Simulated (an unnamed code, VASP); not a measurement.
# Cross-check of Si2Ni between VASP and the unnamed code

Aim: how closely do two programs agree when they are given the same cell, functional and k mesh? The cell is taken from a series of runs on this material, whose earlier steps may have relaxed, scaled, displaced or heated it; both programs get it as it stands.

Method: plane waves, with VASP 6.6.1 beside it; PBEsol, in the unnamed code.

## 1. Starting point

It takes space group I4/mmm (No. 139, tetragonal). Conventional cell: a = 3.860 Å, b = 3.860 Å, c = 5.228 Å, α = 90.00°, β = 90.00°, γ = 90.00°. Nearest to Si lie 4 Ni at 2.33 Å. Nearest to Ni lie 8 Si at 2.33 Å. Farther neighbours are not listed.

As a file:

```
Si Ni
1.0
     0.00000    2.72918    2.61395
     2.72918    0.00000    2.61395
     2.72918    2.72918    0.00000
Si Ni
2 1
Direct
  0.25000 0.25000 0.25000
  0.75000 0.75000 0.75000
  0.00000 0.00000 0.00000
```

## 2. VASP: zone-centre phonons, PBEsol

Second derivatives magnify differences that forces hide, and they need a tight electronic threshold.

Lines of VASP's logs that name or quote its potential files are left out.

The input, INCAR:

```
SYSTEM = Si2Ni
PREC = Accurate
ENCUT = 600
EDIFF = 1E-08
NELM = 120
ISMEAR = 1
SIGMA = 0.2
LREAL = .FALSE.
ALGO = Normal
GGA = PS
NBANDS = 15
LASPH = .TRUE.
LORBIT = 11
LWAVE = .FALSE.
LCHARG = .FALSE.
ISIF = 2
IBRION = 8
GGA_COMPAT = .FALSE.
KPAR = 2
```

The input, POSCAR:

```
Si2Ni
1.0
    0.0000000000      2.7291802374      2.6139498912
    2.7291802374      0.0000000000      2.6139498912
    2.7291802374      2.7291802374      0.0000000000
Si Ni
2 1
Direct
    0.2500000000      0.2500000000      0.2500000000
    0.7500000000      0.7500000000      0.7500000000
    0.0000000000      0.0000000000      0.0000000000
```

The input, KPOINTS:

```
Automatic mesh
0
Gamma
16 16 16
0 0 0
```

PAW data sets: Si and Ni (PBE family, release 64).

The run is started by

```bash
$ mpirun -np 2 vasp_std
```

Numbers of over 12 decimals in the logs are rounded to 6 here.

Log:

```text
[banner, memory and clock lines left out]
running    2 mpi-ranks, on    1 nodes
 distrk:  each k-point on    1 cores,    2 groups
 distr:  one band on    1 cores,    1 groups

 POSCAR found type information on POSCAR SiNi
 POSCAR found :  2 types and       3 ions
|                                                                             |
|               ----> ADVICE to this user running VASP <----                  |
|                                                                             |
|     You enforced a specific xc type in the INCAR file but a different       |
|     [... a line on the potential file left out ...]
|     I HOPE YOU KNOW WHAT YOU ARE DOING!                                     |
|                                                                             |

 LDA part: xc-table for (Slater+PW92), standard interpolation
 POSCAR, INCAR and KPOINTS ok, starting setup
 FFT: planning ... GRIDC
 FFT: planning ... GRID_SOFT
 FFT: planning ... GRID
 WAVECAR not read
 entering main loop
       N       E                     dE             d eps       ncg     rms          rms(c)
DAV:   1     0.713798572081E+02    0.71380E+02   -0.86204E+03 10478   0.138E+03
DAV:   2    -0.172145178602E+02   -0.88594E+02   -0.81647E+02 11156   0.243E+02
DAV:   3    -0.211940669663E+02   -0.39795E+01   -0.38899E+01 13623   0.556E+01
DAV:   4    -0.212619477996E+02   -0.67881E-01   -0.67774E-01 12520   0.677E+00
DAV:   5    -0.212636728594E+02   -0.17251E-02   -0.17249E-02 13983   0.115E+00    0.173E+01
DAV:   6    -0.262057570829E+02   -0.49421E+01   -0.47968E+01 11267   0.167E+02    0.257E+01
DAV:   7    -0.191221617836E+02    0.70836E+01   -0.14376E+01 13125   0.104E+02    0.405E+00
DAV:   8    -0.190245517897E+02    0.97610E-01   -0.20041E+00 15321   0.227E+01    0.271E+00
DAV:   9    -0.189749227970E+02    0.49629E-01   -0.27987E-01 13024   0.988E+00    0.677E-01
DAV:  10    -0.189724060981E+02    0.25167E-02   -0.10121E-02 15009   0.204E+00    0.307E-01
DAV:  11    -0.189722122973E+02    0.19380E-03   -0.10465E-03 16297   0.365E-01    0.564E-02
DAV:  12    -0.189722306785E+02   -0.18381E-04   -0.44315E-05 13035   0.810E-02    0.251E-02
DAV:  13    -0.189722255525E+02    0.51260E-05   -0.15545E-05 13787   0.100E-01    0.574E-03
DAV:  14    -0.189722255434E+02    0.90465E-08   -0.13864E-06 12108   0.907E-03    0.299E-03
DAV:  15    -0.189722255391E+02    0.43021E-08   -0.22260E-07 14339   0.111E-02    0.448E-04
DAV:  16    -0.189722255854E+02   -0.46219E-07   -0.29153E-08 10728   0.116E-03    0.234E-04
DAV:  17    -0.189722255891E+02   -0.37785E-08   -0.30576E-10  6817   0.321E-04
   1 F= -.18972226E+02 E0= -.18972172E+02  d E =-.161079E-03
 Linear response reoptimize wavefunctions to high precision
DAV:   1    -0.189722255930E+02   -0.38349E-08   -0.16357E-10  7286   0.245E-04
DAV:   2    -0.189722255930E+02   -0.81855E-11   -0.97118E-11  6047   0.105E-04
 Linear response DOF=           4
 Linear response progress:
  Degree of freedom:   1/  4
       N       E                     dE             d eps       ncg     rms          rms(c)
RMM:   1    -0.202005041554E-01   -0.20201E-01    0.27499E-02 82636   0.122E+00
RMM:   2    -0.175676103705E-01    0.26329E-02   -0.12371E-03 49122   0.535E-01    0.905E-02
RMM:   3    -0.177245450070E-01   -0.15693E-03   -0.43988E-04 55635   0.150E-01    0.499E-02
RMM:   4    -0.178705158528E-01   -0.14597E-03   -0.57916E-05 52162   0.574E-02    0.782E-03
RMM:   5    -0.178598287713E-01    0.10687E-04   -0.39975E-06 57447   0.152E-02    0.476E-03
RMM:   6    -0.178450391991E-01    0.14790E-04   -0.70428E-07 58051   0.571E-03    0.772E-04
RMM:   7    -0.178484037662E-01   -0.33646E-05   -0.23888E-08 53604   0.242E-03    0.716E-04
RMM:   8    -0.178497846550E-01   -0.13809E-05   -0.10385E-08 53739   0.126E-03    0.366E-04
RMM:   9    -0.178484549550E-01    0.13297E-05   -0.52986E-09 57344   0.438E-04    0.424E-05
RMM:  10    -0.178484689591E-01   -0.14004E-07    0.51823E-10 59961   0.116E-04    0.151E-05
RMM:  11    -0.178484462523E-01    0.22707E-07   -0.49162E-10 59972   0.345E-05    0.652E-06
RMM:  12    -0.178484436062E-01    0.26461E-08   -0.62941E-10 60296   0.118E-05    0.201E-06
 first order change of Fermi-energy  -0.26088E-04
 force on displaced ion       1 direction 1 :  -7.856  -0.000   0.000
 Linear response progress:
  Degree of freedom:   2/  4
       N       E                     dE             d eps       ncg     rms          rms(c)
RMM:   1    -0.200051672749E-01   -0.20005E-01    0.37157E-02 46758   0.121E+00
RMM:   2    -0.177520681958E-01    0.22531E-02   -0.10022E-03 27661   0.522E-01    0.982E-02
RMM:   3    -0.179257291245E-01   -0.17366E-03   -0.42241E-04 31172   0.146E-01    0.528E-02
RMM:   4    -0.180806482488E-01   -0.15492E-03   -0.64054E-05 29928   0.568E-02    0.859E-03
RMM:   5    -0.180700073597E-01    0.10641E-04   -0.39696E-06 32342   0.150E-02    0.473E-03
RMM:   6    -0.180608643961E-01    0.91430E-05   -0.54549E-07 30185   0.686E-03    0.221E-03
RMM:   7    -0.180615061454E-01   -0.64175E-06   -0.89992E-08 28116   0.433E-03    0.643E-04
RMM:   8    -0.180639892283E-01   -0.24831E-05   -0.44466E-08 32674   0.114E-03    0.361E-04
RMM:   9    -0.180633541821E-01    0.63505E-06   -0.90531E-09 32993   0.382E-04    0.823E-05
RMM:  10    -0.180632402755E-01    0.11391E-06   -0.64788E-10 33751   0.133E-04    0.288E-05
RMM:  11    -0.180631409917E-01    0.99284E-07    0.10095E-10 31325   0.630E-05    0.629E-06
RMM:  12    -0.180631488889E-01   -0.78972E-08    0.18348E-10 34056   0.206E-05    0.240E-06
 first order change of Fermi-energy  -0.39092E-04
 force on displaced ion       1 direction 3 :   0.000   0.000  -9.620
 Linear response progress:
  Degree of freedom:   3/  4
       N       E                     dE             d eps       ncg     rms          rms(c)
RMM:   1    -0.192336226844E+00   -0.19234E+00   -0.11170E-01 29173   0.255E+00
RMM:   2    -0.188133723963E+00    0.42025E-02   -0.24631E-03 26488   0.623E-01    0.205E-01
RMM:   3    -0.187950612880E+00    0.18311E-03   -0.33584E-04 29521   0.139E-01    0.121E-01
RMM:   4    -0.188549969633E+00   -0.59936E-03   -0.38008E-04 31124   0.137E-01    0.773E-03
RMM:   5    -0.188508608981E+00    0.41361E-04   -0.65416E-06 31972   0.254E-02    0.439E-03
RMM:   6    -0.188496291363E+00    0.12318E-04   -0.60126E-07 32384   0.614E-03    0.146E-03
RMM:   7    -0.188491294690E+00    0.49967E-05   -0.54867E-08 28900   0.286E-03    0.739E-04
RMM:   8    -0.188485176122E+00    0.61186E-05   -0.13582E-08 32848   0.111E-03    0.232E-04
RMM:   9    -0.188483221946E+00    0.19542E-05   -0.14096E-09 31568   0.281E-04    0.458E-05
RMM:  10    -0.188482796439E+00    0.42551E-06   -0.75594E-11 31859   0.125E-04    0.213E-05
RMM:  11    -0.188482790413E+00    0.60257E-08   -0.33538E-10 33730   0.485E-05    0.444E-06
 first order change of Fermi-energy  -0.30602E-04
 force on displaced ion       3 direction 1 : -10.562   0.000   0.000
 Linear response progress:
  Degree of freedom:   4/  4
       N       E                     dE             d eps       ncg     rms          rms(c)
RMM:   1    -0.191425784074E+00   -0.19143E+00   -0.10875E-01 16491   0.253E+00
RMM:   2    -0.187835910497E+00    0.35899E-02   -0.23549E-03 14850   0.610E-01    0.204E-01
RMM:   3    -0.187666343233E+00    0.16957E-03   -0.32402E-04 16478   0.137E-01    0.120E-01
RMM:   4    -0.188297706937E+00   -0.63136E-03   -0.37533E-04 17346   0.136E-01    0.761E-03
RMM:   5    -0.188255204933E+00    0.42502E-04   -0.65955E-06 17871   0.259E-02    0.562E-03
RMM:   6    -0.188247530930E+00    0.76740E-05   -0.67897E-07 15836   0.947E-03    0.369E-03
RMM:   7    -0.188228355819E+00    0.19175E-04   -0.28766E-07 18092   0.477E-03    0.541E-04
RMM:   8    -0.188224316839E+00    0.40390E-05   -0.11205E-08 18573   0.966E-04    0.252E-04
RMM:   9    -0.188221538897E+00    0.27779E-05   -0.81243E-10 17748   0.274E-04    0.366E-05
RMM:  10    -0.188221198165E+00    0.34073E-06   -0.14989E-10 19079   0.775E-05    0.116E-05
RMM:  11    -0.188221178694E+00    0.19471E-07   -0.55112E-10 18673   0.316E-05    0.415E-06
RMM:  12    -0.188221141691E+00    0.37003E-07   -0.37651E-10 18987   0.123E-05    0.124E-06
RMM:  13    -0.188221145891E+00   -0.42000E-08   -0.40146E-11 18457   0.693E-06    0.319E-07
 first order change of Fermi-energy  -0.68562E-03
 force on displaced ion       3 direction 3 :   0.000   0.000 -10.148
 Linear response finished
```

Hardware: 2 MPI ranks of Intel Xeon Platinum 8375C at 2.90GHz (Ice Lake), shared host.

Parts of OUTCAR (step 2):

```text
ion  position               nearest neighbor table
   1  0.250  0.250  0.250-   3 2.33   3 2.33   3 2.33   3 2.33   2 2.61   2 2.61   2 2.73   2 2.73
                             2 2.73   2 2.73
   2  0.750  0.750  0.750-   3 2.33   3 2.33   3 2.33   3 2.33   1 2.61   1 2.61   1 2.73   1 2.73
                             1 2.73   1 2.73
   3  0.000  0.000  0.000-   2 2.33   2 2.33   2 2.33   1 2.33   2 2.33   1 2.33   1 2.33   1 2.33

  LATTYP: Found a body centered tetragonal cell.
 ALAT       =     3.8596437059
 C/A-ratio  =     1.3545032083

 Subroutine GETGRP returns: Found 16 space group operations
 (whereof 16 operations were pure point group operations)

The static configuration has the point symmetry D_4h.

 Found    349 irreducible k-points:

   k-points           NKPTS =    349   k-points in BZ     NKDIM =    349   number of bands    NBANDS=     15

   dimension x,y,z NGX =    30 NGY =   30 NGZ =   32
   dimension x,y,z NGXF=    60 NGYF=   60 NGZF=   64

   ENCUT  =  600.0 eV  44.10 Ry    6.64 a.u.   7.55  7.55  7.71*2*pi/ulx,y,z

   NELECT =      18.0000    total number of electrons

 k-points in reciprocal lattice and weights: Automatic mesh
   0.00000000  0.00000000  0.00000000       0.000
   0.06250000 -0.00000000  0.00000000       0.002
   0.12500000 -0.00000000  0.00000000       0.002
   0.18750000  0.00000000  0.00000000       0.002
   0.25000000 -0.00000000  0.00000000       0.002
   0.31250000  0.00000000  0.00000000       0.002
   0.37500000  0.00000000  0.00000000       0.002
   0.43750000 -0.00000000  0.00000000       0.002
   0.50000000 -0.00000000  0.00000000       0.001
[...]
-0.31250000  0.18750000  0.50000000       0.001
  -0.25000000  0.25000000  0.50000000       0.000

 average (electrostatic) potential at core
       1 -79.4428       2 -79.4428       3 -81.9823

  Total        0.0322814      0.0322814      0.6211250      0.0000000      0.0000000     -0.0000000
  in kB        1.3282248      1.3282248     25.5562960      0.0000000      0.0000000     -0.0000000
  external PRESSURE =       9.4042486 kB  Pullay stress =       0.0000000 kB

  energy-cutoff  :      600.00
  volume of cell :       38.94
      direct lattice vectors                 reciprocal lattice vectors
     0.000000000  2.729180237  2.613949891    -0.183205196  0.183205196  0.191281402
     2.729180237  0.000000000  2.613949891     0.183205196 -0.183205196  0.191281402
     2.729180237  2.729180237  0.000000000     0.183205196  0.183205196 -0.191281402

 POSITION                                       TOTAL-FORCE (eV/Angst)
 -----------------------------------------------------------------------------------
      1.36459      1.36459      1.30697         0.000000      0.000000     -0.000000
      4.09377      4.09377      3.92092        -0.000000     -0.000000      0.000000
      0.00000      0.00000      0.00000         0.000000     -0.000000     -0.000000
 -----------------------------------------------------------------------------------
    total drift:                                0.000000     -0.000000     -0.000000

 Eigenvectors and eigenvalues of the dynamical matrix
 ----------------------------------------------------

   1 f  =   11.104376 THz    69.770854 2PiTHz  370.402124 cm-1    45.923990 meV
             X         Y         Z           dx          dy          dz
      1.364590  1.364590  1.306975    -0.000000    0.000000    0.707107
      4.093770  4.093770  3.920925    -0.000000    0.000000   -0.707107
      0.000000  0.000000  0.000000     0.000000    0.000000    0.000000

   2 f  =    9.528977 THz    59.872325 2PiTHz  317.852444 cm-1    39.408663 meV
             X         Y         Z           dx          dy          dz
      1.364590  1.364590  1.306975     0.000000   -0.707107   -0.000000
      4.093770  4.093770  3.920925     0.000000    0.707107    0.000000
      0.000000  0.000000  0.000000    -0.000000   -0.000000    0.000000

   3 f  =    9.528977 THz    59.872325 2PiTHz  317.852444 cm-1    39.408663 meV
             X         Y         Z           dx          dy          dz
      1.364590  1.364590  1.306975     0.707107   -0.000000   -0.000000
      4.093770  4.093770  3.920925    -0.707107    0.000000    0.000000
      0.000000  0.000000  0.000000    -0.000000   -0.000000    0.000000

   4 f  =    9.481860 THz    59.576282 2PiTHz  316.280797 cm-1    39.213803 meV
             X         Y         Z           dx          dy          dz
      1.364590  1.364590  1.306975     0.000000   -0.505365    0.000000
      4.093770  4.093770  3.920925     0.000000   -0.505365    0.000000
      0.000000  0.000000  0.000000     0.000000    0.699437    0.000000

   5 f  =    9.481860 THz    59.576282 2PiTHz  316.280797 cm-1    39.213803 meV
             X         Y         Z           dx          dy          dz
      1.364590  1.364590  1.306975     0.505365    0.000000    0.000000
      4.093770  4.093770  3.920925     0.505365   -0.000000   -0.000000
      0.000000  0.000000  0.000000    -0.699437   -0.000000    0.000000

   6 f  =    9.294066 THz    58.396337 2PiTHz  310.016662 cm-1    38.437150 meV
             X         Y         Z           dx          dy          dz
      1.364590  1.364590  1.306975    -0.000000   -0.000000   -0.505363
      4.093770  4.093770  3.920925    -0.000000   -0.000000   -0.505363
      0.000000  0.000000  0.000000    -0.000000   -0.000000    0.699440

   7 f/i=    0.001721 THz     0.010811 2PiTHz    0.057392 cm-1     0.007116 meV
             X         Y         Z           dx          dy          dz
      1.364590  1.364590  1.306975    -0.034209   -0.493392   -0.000000
      4.093770  4.093770  3.920925    -0.034209   -0.493392   -0.000000
      0.000000  0.000000  0.000000    -0.049434   -0.712983   -0.000000

   8 f/i=    0.001721 THz     0.010811 2PiTHz    0.057392 cm-1     0.007116 meV
             X         Y         Z           dx          dy          dz
      1.364590  1.364590  1.306975     0.493392   -0.034209   -0.000000
      4.093770  4.093770  3.920925     0.493392   -0.034209   -0.000000
      0.000000  0.000000  0.000000     0.712983   -0.049434   -0.000000

   9 f/i=    0.001729 THz     0.010866 2PiTHz    0.057687 cm-1     0.007152 meV
             X         Y         Z           dx          dy          dz
      1.364590  1.364590  1.306975     0.000000   -0.000000    0.494579
      4.093770  4.093770  3.920925     0.000000   -0.000000    0.494579
      0.000000  0.000000  0.000000     0.000000   -0.000000    0.714691

 ELASTIC MODULI CONTR FROM IONIC RELAXATION (kBar)
 Direction    XX          YY          ZZ          XY          YZ          ZX
 --------------------------------------------------------------------------------
 XX           0.0000      0.0000      0.0000      0.0000      0.0000      0.0000
 YY           0.0000      0.0000      0.0000      0.0000      0.0000      0.0000
 ZZ           0.0000      0.0000      0.0000      0.0000      0.0000      0.0000
 XY           0.0000      0.0000      0.0000   -382.8332     -0.0000     -0.0000
 YZ           0.0000      0.0000      0.0000     -0.0000   -386.1684      0.0000
 ZX           0.0000      0.0000      0.0000     -0.0000      0.0000   -383.1629
 --------------------------------------------------------------------------------
```

This run has no spin polarisation, so a moment on Ni, if there is one, isn't seen.

[end of part 1 of 2]

[Lines on the potential files, build, host, timing and source positions are cut from VASP's logs without a mark.]

[Logs are printed without paths, hosts, clocks, repeated set-up lines and the standing remarks that a program may print on its own settings, such as how far it seeks lower states.]

[Hosts, paths, dates, database ids (printed as entryN), source tags and the programs' standing remarks are cut or masked in the printed files.]

[VASP runs that did not converge can be left out without a line of their own.]
